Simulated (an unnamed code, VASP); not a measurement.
# Cross-check of TiTe2 between VASP and the unnamed code, part 2 of 2

Wanted: the spread between two codes on one cell, functional and k mesh. The structure shown comes from an earlier run, which isn't shown and may have moved the atoms alone.

VASP 6.6.1 and the unnamed code.

So far: The starting structure; the unnamed code: elastic constants, LDA.

## (3) VASP: elastic constants, LDA

Level of this step: LDA, no spin polarisation; plane waves and PAW (Ti_sv, Te) (VASP).

The same cell, functional (in two slightly different forms), mesh and smearing now go to VASP, with its own data sets.

Lines of VASP's logs that name or quote its potential files are left out.

File INCAR:

```
SYSTEM = TiTe2
PREC = Accurate
ENCUT = 500
EDIFF = 1E-08
NELM = 120
ISMEAR = 0
SIGMA = 0.1
LREAL = .FALSE.
ALGO = Normal
GGA = PW92
NBANDS = 18
LASPH = .TRUE.
LORBIT = 11
LWAVE = .FALSE.
LCHARG = .FALSE.
ISIF = 3
IBRION = 6
NFREE = 2
POTIM = 0.015
NSW = 1
GGA_COMPAT = .FALSE.
KPAR = 2
KBLOWUP = .FALSE.
```

File POSCAR:

```
TiTe2
1.0
    3.6679985120      0.0000000000      0.0000000000
   -1.8339992560      3.1765798924      0.0000000000
    0.0000000000      0.0000000000      6.3488069280
Ti Te
1 2
Direct
    0.0000000000      0.0000000000      0.0000000000
    0.6666666667      0.3333333333      0.2689017019
    0.3333333333      0.6666666667      0.7310982981
```

File KPOINTS:

```
Automatic mesh
0
Gamma
12 12 6
0 0 0
```

PAW data sets: Ti_sv and Te (LDA family, release 64).

Launch:

```
> mpirun -np 2 vasp_std
```

Numbers of over 12 decimals in the logs are rounded to 6 here.

Log:

```text
[banner, memory and clock lines left out]
running    2 mpi-ranks, on    1 nodes
 distrk:  each k-point on    1 cores,    2 groups
 distr:  one band on    1 cores,    1 groups

 POSCAR found type information on POSCAR TiTe
 POSCAR found :  2 types and       3 ions
|                                                                             |
|               ----> ADVICE to this user running VASP <----                  |
|                                                                             |
|     You enforced a specific xc type in the INCAR file but a different       |
|     [... a line on the potential file left out ...]
|     I HOPE YOU KNOW WHAT YOU ARE DOING!                                     |
|                                                                             |

 LDA part: xc-table for (Slater(with rela. corr.)+PW92), standard interpolation
 POSCAR, INCAR and KPOINTS ok, starting setup
 FFT: planning ... GRIDC
 FFT: planning ... GRID_SOFT
 FFT: planning ... GRID
 WAVECAR not read
 WARNING: random wavefunctions but no delay for mixing, default for NELMDL
 entering main loop
       N       E                     dE             d eps       ncg     rms          rms(c)
DAV:   1     0.175151330695E+03    0.17515E+03   -0.10677E+04  3600   0.122E+03
DAV:   2    -0.442657012170E+01   -0.17958E+03   -0.17598E+03  3874   0.308E+02
DAV:   3    -0.197128397297E+02   -0.15286E+02   -0.14965E+02  5582   0.841E+01
DAV:   4    -0.202364228190E+02   -0.52358E+00   -0.52199E+00  4678   0.147E+01
DAV:   5    -0.202536104236E+02   -0.17188E-01   -0.17182E-01  5332   0.256E+00    0.125E+01
DAV:   6    -0.202253263529E+02    0.28284E-01   -0.32685E+01  4244   0.378E+01    0.123E+01
DAV:   7    -0.185336411777E+02    0.16917E+01   -0.22984E+01  4588   0.302E+01    0.507E+00
DAV:   8    -0.183343709040E+02    0.19927E+00   -0.12489E+00  4192   0.807E+00    0.162E+00
DAV:   9    -0.183401895153E+02   -0.58186E-02   -0.11569E-01  4788   0.212E+00    0.120E+00
DAV:  10    -0.183334553051E+02    0.67342E-02   -0.11764E-01  4388   0.262E+00    0.638E-01
DAV:  11    -0.183320221293E+02    0.14332E-02   -0.21525E-02  4318   0.109E+00    0.315E-01
DAV:  12    -0.183317471087E+02    0.27502E-03   -0.33730E-03  4360   0.409E-01    0.162E-01
DAV:  13    -0.183317054456E+02    0.41663E-04   -0.18668E-04  4410   0.110E-01    0.296E-02
DAV:  14    -0.183317056669E+02   -0.22130E-06   -0.75423E-06  4302   0.211E-02    0.211E-02
DAV:  15    -0.183317040928E+02    0.15740E-05   -0.51406E-06  4498   0.178E-02    0.603E-03
DAV:  16    -0.183317039288E+02    0.16397E-06   -0.89911E-07  5136   0.558E-03    0.185E-03
DAV:  17    -0.183317039236E+02    0.52869E-08   -0.18756E-08  2844   0.100E-03
   1 F= -.18331704E+02 E0= -.18328747E+02  d E =-.591355E-02
[... from here on, the cycles between the ionic steps are left out ...]
   2 F= -.18325431E+02 E0= -.18322366E+02  d E =-.612931E-02
  14 F= -.18331115E+02 E0= -.18328167E+02  d E =-.589592E-02
  15 F= -.18331115E+02 E0= -.18328167E+02  d E =-.589591E-02
  16 F= -.18330341E+02 E0= -.18327375E+02  d E =-.593254E-02
  17 F= -.18330341E+02 E0= -.18327375E+02  d E =-.593255E-02
  18 F= -.18331273E+02 E0= -.18328318E+02  d E =-.591082E-02
  19 F= -.18331273E+02 E0= -.18328318E+02  d E =-.591083E-02
  20 F= -.18331040E+02 E0= -.18328100E+02  d E =-.587951E-02
 Finite differences progress:
  Degree of freedom:  10/ 10
  Displacement:        1/  2
  Total:              19/ 20
 bond charge predicted
       N       E                     dE             d eps       ncg     rms          rms(c)
DAV:   1    -0.183293718100E+02    0.16679E-02   -0.42785E-01  3622   0.283E+00    0.248E-01
DAV:   2    -0.183308576320E+02   -0.14858E-02   -0.19971E-02  4198   0.851E-01    0.216E-01
DAV:   3    -0.183305391409E+02    0.31849E-03   -0.33080E-03  4636   0.399E-01    0.977E-02
DAV:   4    -0.183305088869E+02    0.30254E-04   -0.23012E-04  4262   0.992E-02    0.800E-02
DAV:   5    -0.183305013929E+02    0.74940E-05   -0.43669E-05  4020   0.479E-02    0.124E-02
DAV:   6    -0.183305009775E+02    0.41540E-06   -0.51495E-06  4228   0.143E-02    0.472E-03
DAV:   7    -0.183305009505E+02    0.26938E-07   -0.38002E-07  4744   0.382E-03    0.367E-03
DAV:   8    -0.183305009363E+02    0.14200E-07   -0.82232E-08  4076   0.173E-03    0.165E-03
DAV:   9    -0.183305009357E+02    0.62937E-09   -0.85036E-09  2284   0.568E-04
  21 F= -.18330501E+02 E0= -.18327518E+02  d E =-.596684E-02
 Finite differences progress:
  Degree of freedom:  10/ 10
  Displacement:        2/  2
  Total:              20/ 20
```

Parts of OUTCAR (step 3):

```text
ion  position               nearest neighbor table
   1  0.000  0.000  0.000-   2 2.72   3 2.72   3 2.72   2 2.72   2 2.72   3 2.72
   2  0.667  0.333  0.269-   1 2.72   1 2.72   1 2.72   3 3.62   3 3.62   3 3.62
   3  0.333  0.667  0.731-   1 2.72   1 2.72   1 2.72   2 3.62   2 3.62   2 3.62

  LATTYP: Found a hexagonal cell.
 ALAT       =     3.6679985120
 C/A-ratio  =     1.7308640958

 Subroutine GETGRP returns: Found 12 space group operations
 (whereof 12 operations were pure point group operations)

The static configuration has the point symmetry D_3d.

 Found    100 irreducible k-points:

   k-points           NKPTS =    100   k-points in BZ     NKDIM =    100   number of bands    NBANDS=     18

   dimension x,y,z NGX =    28 NGY =   28 NGZ =   48
   dimension x,y,z NGXF=    56 NGYF=   56 NGZF=   96

   ENCUT  =  500.0 eV  36.75 Ry    6.06 a.u.   6.69  6.69 11.58*2*pi/ulx,y,z

   NELECT =      24.0000    total number of electrons

 k-points in reciprocal lattice and weights: Automatic mesh
   0.00000000  0.00000000  0.00000000       0.001
   0.08333333  0.00000000  0.00000000       0.007
   0.16666667  0.00000000  0.00000000       0.007
   0.25000000  0.00000000  0.00000000       0.007
   0.33333333 -0.00000000  0.00000000       0.007
   0.41666667  0.00000000  0.00000000       0.007
   0.50000000  0.00000000  0.00000000       0.003
   0.08333333  0.08333333  0.00000000       0.007
   0.16666667  0.08333333  0.00000000       0.014
[...]
14       9.0309      0.00000
    ...

 k-point     2 :       0.0833    0.0000    0.0000
  band No.  band energies     occupation
    ...
      6      -3.4303      2.00000
      7       2.0935      2.00000
      8       5.7867      2.00000
      9       6.0236      2.00000
     10       7.6087      1.67316
     11       7.8763      0.00505
     12       7.9351      0.00028
     13       8.3568      0.00000
     14       8.8615      0.00000
     15       9.1077      0.00000
    ...

 k-point     3 :       0.1667    0.0000    0.0000
  band No.  band energies     occupation
    ...
      7       2.3965      2.00000
      8       5.2326      2.00000
      9       6.0503      2.00000
     10       6.4500      2.00000
     11       7.4514      1.99865
     12       7.8112      0.05967
     13       7.9620      0.00006
     14       8.8117      0.00000
     15       9.1271      0.00000
     16      10.6906      0.00000
    ...

 k-point     4 :       0.2500    0.0000    0.0000
  band No.  band energies     occupation
    ...
      8       4.4447      2.00000
      9       5.2401      2.00000
     10       6.0545      2.00000
     11       7.0483      2.00000
     12       7.0847      2.00000
     13       7.8219      0.04180
     14       8.9292      0.00000
     15       9.0410      0.00000
     16      10.9232      0.00000
     17      11.1390      0.00000
    ...

  Total        0.0911434      0.0911434      0.1453034      0.0000000      0.0000000      0.0000000
  in kB        1.9740338      1.9740338      3.1470610      0.0000000      0.0000000      0.0000000
  external PRESSURE =       2.3650429 kB  Pullay stress =       0.0000000 kB

  energy-cutoff  :      500.00
  volume of cell :       73.97
      direct lattice vectors                 reciprocal lattice vectors
     3.667998512  0.000000000  0.000000000     0.272628246  0.157401991  0.000000000
    -1.833999256  3.176579892  0.000000000     0.000000000  0.314803982  0.000000000
     0.000000000  0.000000000  6.348806928     0.000000000  0.000000000  0.157509909

 POSITION                                       TOTAL-FORCE (eV/Angst)
 -----------------------------------------------------------------------------------
      0.00000      0.00000      0.00000        -0.000000     -0.000000     -0.091534
      1.83400      1.05886      1.69220         0.000000      0.000000      0.142661
     -0.00000      2.11772      4.64160        -0.000000      0.000000     -0.051128
 -----------------------------------------------------------------------------------
    total drift:                               -0.000000      0.000000     -0.000040

  FREE ENERGIE OF THE ION-ELECTRON SYSTEM (eV)
  ---------------------------------------------------
  free  energy   TOTEN  =       -18.3305009357 eV

  energy  without entropy=      -18.3245340929  energy(sigma->0) =      -18.32751751

  SYMMETRIZED ELASTIC MODULI (kBar)
 Direction    XX          YY          ZZ          XY          YZ          ZX
 --------------------------------------------------------------------------------
 XX        1215.4824    400.4617    573.8238      0.0000    231.9962      0.0000
 YY         400.4617   1215.4824    573.8238      0.0000   -231.9962      0.0000
 ZZ         573.8238    573.8238   1329.2028      0.0000      0.0000      0.0000
 XY           0.0000     -0.0000      0.0000    407.5104     -0.0000    231.9962
 YZ         231.9962   -231.9962      0.0000      0.0000    688.8140      0.0000
 ZX           0.0000      0.0000      0.0000    231.9962      0.0000    688.8140
 --------------------------------------------------------------------------------

 Eigenvectors and eigenvalues of the dynamical matrix
 ----------------------------------------------------

   1 f  =    8.568694 THz    53.838694 2PiTHz  285.820876 cm-1    35.437256 meV
             X         Y         Z           dx          dy          dz
      0.000000  0.000000  0.000000    -0.000000   -0.000000    0.917610
      1.833999  1.058860  1.707205    -0.000000   -0.000000   -0.281063
     -0.000000  2.117720  4.641602     0.000000    0.000000   -0.281063

   2 f  =    5.628308 THz    35.363700 2PiTHz  187.740133 cm-1    23.276799 meV
             X         Y         Z           dx          dy          dz
      0.000000  0.000000  0.000000    -0.917845    0.000001   -0.000000
      1.833999  1.058860  1.707205     0.280678   -0.000000   -0.000000
     -0.000000  2.117720  4.641602     0.280678   -0.000000    0.000000

   3 f  =    5.628308 THz    35.363700 2PiTHz  187.740133 cm-1    23.276799 meV
             X         Y         Z           dx          dy          dz
      0.000000  0.000000  0.000000     0.000001    0.917845   -0.000000
      1.833999  1.058860  1.707205    -0.000000   -0.280678   -0.000000
     -0.000000  2.117720  4.641602    -0.000000   -0.280678   -0.000000

   4 f  =    4.492692 THz    28.228415 2PiTHz  149.860066 cm-1    18.580272 meV
             X         Y         Z           dx          dy          dz
      0.000000  0.000000  0.000000     0.000000    0.000000   -0.000000
      1.833999  1.058860  1.707205    -0.000000   -0.000000   -0.707107
     -0.000000  2.117720  4.641602     0.000000    0.000000    0.707107

   5 f  =    3.110244 THz    19.542239 2PiTHz  103.746568 cm-1    12.862929 meV
             X         Y         Z           dx          dy          dz
      0.000000  0.000000  0.000000     0.000000   -0.000000   -0.000000
      1.833999  1.058860  1.707205    -0.707107    0.000006   -0.000000
     -0.000000  2.117720  4.641602     0.707107   -0.000006   -0.000000

   6 f  =    3.110244 THz    19.542239 2PiTHz  103.746568 cm-1    12.862929 meV
             X         Y         Z           dx          dy          dz
      0.000000  0.000000  0.000000    -0.000000   -0.000000    0.000000
      1.833999  1.058860  1.707205    -0.000006   -0.707107    0.000000
     -0.000000  2.117720  4.641602     0.000006    0.707107    0.000000

   7 f/i=    0.000172 THz     0.001083 2PiTHz    0.005751 cm-1     0.000713 meV
             X         Y         Z           dx          dy          dz
      0.000000  0.000000  0.000000    -0.000000    0.000000    0.397483
      1.833999  1.058860  1.707205    -0.000000    0.000000    0.648848
     -0.000000  2.117720  4.641602    -0.000000    0.000000    0.648848

   8 f/i=    0.003226 THz     0.020270 2PiTHz    0.107608 cm-1     0.013342 meV
             X         Y         Z           dx          dy          dz
      0.000000  0.000000  0.000000     0.229147   -0.324117    0.000000
      1.833999  1.058860  1.707205     0.374667   -0.529947    0.000000
     -0.000000  2.117720  4.641602     0.374667   -0.529947    0.000000

   9 f/i=    0.003226 THz     0.020270 2PiTHz    0.107608 cm-1     0.013342 meV
             X         Y         Z           dx          dy          dz
      0.000000  0.000000  0.000000    -0.324117   -0.229147   -0.000000
      1.833999  1.058860  1.707205    -0.529947   -0.374667   -0.000000
     -0.000000  2.117720  4.641602    -0.529947   -0.374667   -0.000000

 ELASTIC MODULI CONTR FROM IONIC RELAXATION (kBar)
 Direction    XX          YY          ZZ          XY          YZ          ZX
 --------------------------------------------------------------------------------
 XX        -226.4121   -138.9482   -354.7455      0.0000   -134.9265      0.0000
 YY        -138.9482   -226.4121   -354.7455      0.0000    134.9265      0.0000
 ZZ        -354.7455   -354.7455   -688.8783      0.0000     -0.0000      0.0000
 XY           0.0000      0.0000      0.0000    -43.7320     -0.0000   -134.9265
 YZ        -134.9265    134.9265     -0.0000     -0.0000   -416.2894     -0.0000
 ZX           0.0000      0.0000      0.0000   -134.9265     -0.0000   -416.2896
 --------------------------------------------------------------------------------

 TOTAL ELASTIC MODULI (kBar)
 Direction    XX          YY          ZZ          XY          YZ          ZX
 --------------------------------------------------------------------------------
 XX         989.0703    261.5135    219.0782      0.0000     97.0697      0.0000
 YY         261.5135    989.0703    219.0782      0.0000    -97.0697      0.0000
 ZZ         219.0782    219.0782    640.3245      0.0000     -0.0000      0.0000
 XY           0.0000      0.0000      0.0000    363.7784     -0.0000     97.0697
 YZ          97.0697    -97.0697     -0.0000     -0.0000    272.5245     -0.0000
 ZX           0.0000      0.0000      0.0000     97.0697     -0.0000    272.5245
 --------------------------------------------------------------------------------

 total charge
# of ion       s       p       d       tot
------------------------------------------
    1        2.175   6.136   1.965  10.277
    2        1.390   2.015   0.049   3.454
    3        1.390   2.015   0.049   3.454
--------------------------------------------------
tot          4.955  10.166   2.063  17.184

[... 2 further parts left out ...]
```

Levels, forces or a CONTCAR printed for this step are those of its last displaced cell, not of the structure at rest.

## (4) Side by side

Known differences besides the potentials themselves: the data sets hold 44 valence electrons in the unnamed code (on its default PAW (the set named soft_2) files) and 24 in VASP; the cutoff is 290 eV in the unnamed code and 500 eV in VASP; VASP's log shows a relativistic correction to its local exchange, the unnamed code's none; VASP takes each elastic constant from one size of strain, the unnamed code from those that its log lists; the unnamed code's log warns that its cutoff lies below the recommended one. Total energies have different zeros and are not compared.

The two programs side by side:

```
 quantity  unnamed  VASP  difference
C11 (GPa)    94.6  98.9     -4.39 %
C22 (GPa)    94.6  98.9     -4.39 %
C33 (GPa)    63.7  64.0     -0.48 %
C12 (GPa)    24.7  26.1     -5.47 %
C13 (GPa)    22.9  21.9     +4.61 %
C23 (GPa)    22.9  21.9     +4.61 %
C44 (GPa)    27.5  27.2     +1.07 %
C55 (GPa)    27.5  27.2     +1.07 %
C66 (GPa)    34.9  36.4     -4.01 %
```

## (5) Outcome

| Property | Result |
| --- | --- |
| difference in C12 (elastic constants, LDA) | -5.5 % |

The difference in C12 is -5.5 % (elastic constants, LDA), beyond the 5 % picked in this series as the mark of a large difference. The data sets hold unlike numbers of valence electrons (44 in the unnamed code and 24 in VASP), so part of the differences may come from the potentials. VASP runs on this material, other cells and data sets included, that failed, so that no pair exists: elastic constants, LDA (crashed). How closely two codes agree says nothing of how well the functional describes the real material.

[Lines on the potential files, build, host, timing and source positions are cut from VASP's logs without a mark.]

[Logs are printed without paths, hosts, clocks, repeated set-up lines and the standing remarks that a program may print on its own settings, such as how far it seeks lower states.]

[Hosts, paths, dates, database ids (printed as entryN), source tags and the programs' standing remarks are cut or masked in the printed files.]

[VASP runs that did not converge can be left out without a line of their own.]
